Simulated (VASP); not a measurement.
# LaAg (Pm-3m) in VASP: a series of runs

The runs below take LaAg through electric field gradients, with PBEsol.

Everything below comes from runs of VASP 6.6.1. Logs are shortened: lines on timing, memory, paths and dates and some standing lists are left out, and cuts for length are marked.

## 1. The cell of the first run

The structure is cubic, space group Pm-3m (No. 221). The conventional cell has a = 3.772 Å, b = 3.772 Å, c = 3.772 Å, α = 90.00°, β = 90.00°, γ = 90.00°. Within 4.3 Å of La (site symmetry m-3m) lie 8 Ag at 3.27 Å and 6 La at 3.77 Å. Within 4.3 Å of Ag (site symmetry m-3m) lie 8 La at 3.27 Å and 6 Ag at 3.77 Å.

## 2. Electric field gradients, PBEsol (26.84 Å³/atom)

Input file INCAR:

```
ALGO = Normal ; EDIFF = 1E-8
ENCUT = 520 ; GGA = PS
ISIF = 2 ; ISMEAR = -1
LASPH = T ; LCHARG = F
LEFG = T ; LREAL = F
LWAVE = F ; NBANDS = 18
NELM = 60 ; PREC = Accurate
SIGMA = 0.08
```

Input file KPOINTS:

```
k-points
0
Gamma
  9 9 9
```

Input file POSCAR:

```
LaAg
1.0
    3.7724917861      0.0000000000      0.0000000000
    0.0000000000      3.7724917861      0.0000000000
    0.0000000000      0.0000000000      3.7724917861
La Ag
1 1
Direct
    0.5000000000      0.5000000000      0.5000000000
    0.0000000000      0.0000000000      0.0000000000
```

Potentials or basis: VASP PAW PBE potentials, release 64 (La, Ag).

On the command line:

```bash
cat potpaw_PBE.64/La/POTCAR potpaw_PBE.64/Ag/POTCAR > POTCAR
mpirun -np 1 vasp_std > vasp.out
```

OUTCAR:

```text
EDIFF = 1E-8
   ENCUT = 520
   GGA = PS
   ISIF = 2
   ISMEAR = -1
   LASPH = T
   LREAL = F
   NELM = 60
   PREC = Accurate

 ion  position               nearest neighbor table
   1  0.500  0.500  0.500-   2 3.27   2 3.27   2 3.27   2 3.27   2 3.27   2 3.27   2 3.27   2 3.27

   2  0.000  0.000  0.000-   1 3.27   1 3.27   1 3.27   1 3.27   1 3.27   1 3.27   1 3.27   1 3.27

  LATTYP: Found a simple cubic cell.
 ALAT       =     3.7724917861

  Lattice vectors:

 A1 = (   3.7724917861,   0.0000000000,   0.0000000000)
 A2 = (   0.0000000000,   3.7724917861,   0.0000000000)
 A3 = (   0.0000000000,   0.0000000000,   3.7724917861)

Analysis of symmetry for initial positions (statically):
=====================================================================
 Subroutine PRICEL returns:
 Original cell was already a primitive cell.

 Routine SETGRP: Setting up the symmetry group for a
 simple cubic supercell.

 Subroutine GETGRP returns: Found 48 space group operations
 (whereof 48 operations were pure point group operations)
 out of a pool of 48 trial point group operations.

The static configuration has the point symmetry O_h .

Analysis of symmetry for dynamics (positions and initial velocities):
=====================================================================
 Subroutine PRICEL returns:
 Original cell was already a primitive cell.

 Routine SETGRP: Setting up the symmetry group for a
 simple cubic supercell.

 Subroutine GETGRP returns: Found 48 space group operations
 (whereof 48 operations were pure point group operations)
 out of a pool of 48 trial point group operations.

The dynamic configuration has the point symmetry O_h .

 Subroutine INISYM returns: Found 48 space group operations
 (whereof 48 operations are pure point group operations),
 and found     1 'primitive' translations

----------------------------------------------------------------------------------------

                                     Primitive cell

  volume of cell :      53.6889

  direct lattice vectors                    reciprocal lattice vectors
     3.772491786  0.000000000  0.000000000     0.265076787  0.000000000  0.000000000
     0.000000000  3.772491786  0.000000000     0.000000000  0.265076787  0.000000000
     0.000000000  0.000000000  3.772491786     0.000000000  0.000000000  0.265076787

  length of vectors
     3.772491786  3.772491786  3.772491786     0.265076787  0.265076787  0.265076787

  position of ions in fractional coordinates (direct lattice)
     0.500000000  0.500000000  0.500000000
     0.000000000  0.000000000  0.000000000

  ion indices of the primitive-cell ions
   primitive index   ion index
                 1           1
                 2           2

----------------------------------------------------------------------------------------

 KPOINTS: k-points

Automatic generation of k-mesh.
 Grid dimensions read from file:
 generate k-points for:    9    9    9

 Generating k-lattice:

  Cartesian coordinates                     Fractional coordinates (reciprocal lattice)
     0.029452976  0.000000000  0.000000000     0.111111111  0.000000000  0.000000000
     0.000000000  0.029452976  0.000000000     0.000000000  0.111111111  0.000000000
     0.000000000  0.000000000  0.029452976     0.000000000  0.000000000  0.111111111

  Length of vectors
     0.029452976  0.029452976  0.029452976

  Shift w.r.t. Gamma in fractional coordinates (k-lattice)
     0.000000000  0.000000000  0.000000000

 Subroutine IBZKPT returns following result:
 ===========================================

 Found     35 irreducible k-points:

 Following reciprocal coordinates:
            Coordinates               Weight
  0.000000  0.000000  0.000000      1.000000
  0.111111  0.000000  0.000000      6.000000
  0.222222  0.000000  0.000000      6.000000
  0.333333  0.000000  0.000000      6.000000
  0.444444  0.000000  0.000000      6.000000
  0.111111  0.111111  0.000000     12.000000
[... 16 lines left out ...]
  0.333333  0.333333  0.111111     24.000000
  0.444444  0.333333  0.111111     48.000000
 [... further k-points ...]
   k-points           NKPTS =     35   k-points in BZ     NKDIM =     35   number of bands    NBANDS=     18
   number of dos      NEDOS =    301   number of ions     NIONS =      2
   total plane-waves  NPLWV =  21952
   dimension x,y,z NGX =    28 NGY =   28 NGZ =   28
   dimension x,y,z NGXF=    56 NGYF=   56 NGZF=   56
   ions per type =               1   1
   NGX,Y,Z   is equivalent  to a cutoff of  12.34, 12.34, 12.34 a.u.
   NGXF,Y,Z  is equivalent  to a cutoff of  24.68, 24.68, 24.68 a.u.
 SYSTEM =  unknown system
   PREC   = accura    normal or accurate (medium, high low for compatibility)
   ISTART =      0    job   : 0-new  1-cont  2-samecut
   ICHARG =      2    charge: 1-file 2-atom 10-const
   ISPIN  =      1    spin polarized calculation?
   LNONCOLLINEAR =      F non collinear calculations
   LSORBIT =      F    spin-orbit coupling
   LASPH  =      T    aspherical Exc in radial PAW
   ENCUT  =  520.0 eV  38.22 Ry    6.18 a.u.   7.01  7.01  7.01*2*pi/ulx,y,z
   NELM   =     60;   NELMIN=  2; NELMDL= -5     # of ELM steps
   EDIFF  = 0.1E-07   stopping-criterion for ELM
   LREAL  =      F    real-space projection
   EDIFFG = 0.1E-06   stopping-criterion for IOM
   NSW    =      0    number of steps for IOM
   IBRION =     -1    ionic relax: 0-MD 1-quasi-New 2-CG
   NFREE  =      0    steps in history (QN), initial steepest desc. (CG)
   ISIF   =      2    stress and relaxation
   ISYM   =      2    0-nonsym 1-usesym 2-fastsym
   POTIM  = 0.5000    time-step for ionic-motion
   TEBEG  =    0.0;   TEEND  =   0.0 temperature during run
   PSTRESS=    0.0 pullay stress
   NELECT =      22.0000    total number of electrons
   NUPDOWN=      -1.0000    fix difference up-down
   EMIN   =  10.00;   EMAX   =-10.00  energy-range for DOS
   EFERMI =   0.00;   METHOD = LEGACY
   ISMEAR =    -1;   SIGMA  =   0.08  broadening in eV -4-tet -1-fermi 0-gaus
   EFERMI_NEDOS =   21; number of points for ismear=-14 and -15
   IALGO  =     38    algorithm
   IMIX   =      4    mixing-type and parameters
     AMIX     =   0.40;   BMIX     =  1.00
     AMIX_MAG =   1.60;   BMIX_MAG =  1.00
  volume/ion in A,a.u.               =      26.84       181.16
  Fermi-wavevector in a.u.,A,eV,Ry     =   1.215964  2.297839 20.117149  1.478569
  Thomas-Fermi vector in A             =   2.351334
   LORBIT       =      0    0 simple, 1 ext, 2 COOP (PROOUT), +10 PAW based schemes
   GGA     = PS    functional components
   LHFCALC =     F    Hartree Fock is set to
   AEXX    =    0.0000 exact exchange contribution
   IVDW    =     0    specifies the selected vdW correction
   LEPSILON=     F    determine dielectric tensor
   LRPA    =     F    only Hartree local field effects (RPA)
 non-spin polarized calculation
  energy-cutoff  :      520.00
  volume of cell :       53.69
 maximum number of plane-waves:      1463
   NGX = 15   NGY = 15   NGZ = 15

 number of electron      21.9999988 magnetization

 Free energy of the ion-electron system (eV)
  ---------------------------------------------------
  ext. energy  EPLUGINS =         0.00000000
  ---------------------------------------------------
  free energy    TOTEN  =        -9.12731328 eV

  energy without entropy =       -9.08922112  energy(sigma->0) =       -9.10826720

 E-fermi :   8.1466     XC(G=0): -10.6057

 val. band max:        8.1112544499   @ k =   0.3333   0.0000   0.0000
 cond. band min:       8.1667506444   @ k =   0.4444   0.2222   0.2222
 fundamental gap:      0.0554961945
 Fermi energy:         8.1465541236

 k-point     1 :       0.0000    0.0000    0.0000
  band No.  band energies     occupation
      1     -24.8694      2.00000
      2      -8.2153      2.00000
      3      -8.2153      2.00000
      4      -8.2153      2.00000
      5       2.8654      2.00000
      6       2.8654      2.00000
[... 10 lines left out ...]
     17       9.8687      0.00000
     18       9.8687      0.00000

 k-point     2 :       0.1111    0.0000    0.0000
  band No.  band energies     occupation
      1     -24.8619      2.00000
      2      -8.3162      2.00000
      3      -8.2086      2.00000
      4      -8.2086      2.00000
      5       2.8926      2.00000
      6       2.9459      2.00000
[... 10 lines left out ...]
     17       9.8855      0.00000
     18       9.8855      0.00000
[... 442 lines left out ...]
 k-point    24 :       0.4444    0.3333    0.1111
  band No.  band energies     occupation
      1     -24.7556      2.00000
      2      -8.8618      2.00000
      3      -8.6848      2.00000
      4      -8.1839      2.00000
      5       3.1040      2.00000
      6       3.1250      2.00000
[... 10 lines left out ...]
     17      10.1247      0.00000
     18      10.2118      0.00000

 [... further k-points ...]
[... 5 lines left out ...]
  --------------------------------------------------------------------------------------
  -------------------------------------------------------------------------------------
  Total       -0.3095196     -0.3095196     -0.3095196     -0.0000000     -0.0000000      0.0000000
  in kB       -9.2366353     -9.2366353     -9.2366353     -0.0000000     -0.0000000      0.0000000
  external PRESSURE =      -9.2366353 kB  Pullay stress =       0.0000000 kB

 VOLUME and BASIS-vectors are now :
 -----------------------------------------------------------------------------
  energy-cutoff  :      520.00
  volume of cell :       53.69
      direct lattice vectors                 reciprocal lattice vectors
     3.772491786  0.000000000  0.000000000     0.265076787  0.000000000  0.000000000
     0.000000000  3.772491786  0.000000000     0.000000000  0.265076787  0.000000000
     0.000000000  0.000000000  3.772491786     0.000000000  0.000000000  0.265076787

 POSITION                                       TOTAL-FORCE (eV/Angst)
 -----------------------------------------------------------------------------------
      1.88625      1.88625      1.88625         0.000000      0.000000      0.000000
      0.00000      0.00000      0.00000         0.000000      0.000000      0.000000
 -----------------------------------------------------------------------------------
    total drift:                               -0.000000      0.000000      0.000000

  FREE ENERGIE OF THE ION-ELECTRON SYSTEM (eV)
  ---------------------------------------------------
  free  energy   TOTEN  =        -9.1273132831 eV

  energy  without entropy=       -9.0892211226  energy(sigma->0) =       -9.10826720

 Electric field gradients (V/A^2)
---------------------------------------------------------------------
 ion       V_xx      V_yy      V_zz      V_xy      V_xz      V_yz
---------------------------------------------------------------------
   1      -0.000    -0.000     0.000    -0.000     0.000    -0.000
   2      -0.000    -0.000    -0.000    -0.000    -0.000    -0.000
---------------------------------------------------------------------

 Electric field gradients after diagonalization (V/A^2)
 (convention: |V_zz| > |V_xx| > |V_yy|)
----------------------------------------------------------------------
 ion       V_xx      V_yy      V_zz     asymmetry (V_yy - V_xx)/ V_zz
----------------------------------------------------------------------
   1      -0.000    -0.000     0.000       0.415
   2      -0.000    -0.000    -0.000      -0.489
----------------------------------------------------------------------

           NMR quadrupolar parameters

 Cq : quadrupolar parameter    Cq=e*Q*V_zz/h
 eta: asymmetry parameters     (V_yy - V_xx)/ V_zz
 Q  : nuclear electric quadrupole moment in mb (millibarn)
----------------------------------------------------------------------
 ion       Cq(MHz)       eta       Q (mb)
----------------------------------------------------------------------
   1       0.000       0.415       1.000
   2      -0.000      -0.489       1.000
----------------------------------------------------------------------
```

Wall time 32 s (1 thread of Intel Xeon Platinum 8488C (Sapphire Rapids), shared host); peak memory 0.19 GiB.

Results:

- Free energy: -9.1273 eV
- Pressure: -0.9 GPa
- Band gap on the k mesh: zero (bands 11 and 12 overlap by 2.13 eV)
- Largest electric field gradient by atom: zero within the noise of the run

Levels at points of the mesh, in eV from the Fermi level:
```csv
k point,band 8,band 9,band 10,band 11,band 12,band 13,band 14,band 15
"(0.00, 0.00, 0.00)",-4.63,-4.63,-4.63,0.19,0.19,1.70,1.70,1.70
```

Caveat: the PAW data sets were made with another functional, which shifts forces and pressure a little; spin-orbit coupling is left out, which moves the levels of the heavy elements.

(Part 1 of 3 ends here.)
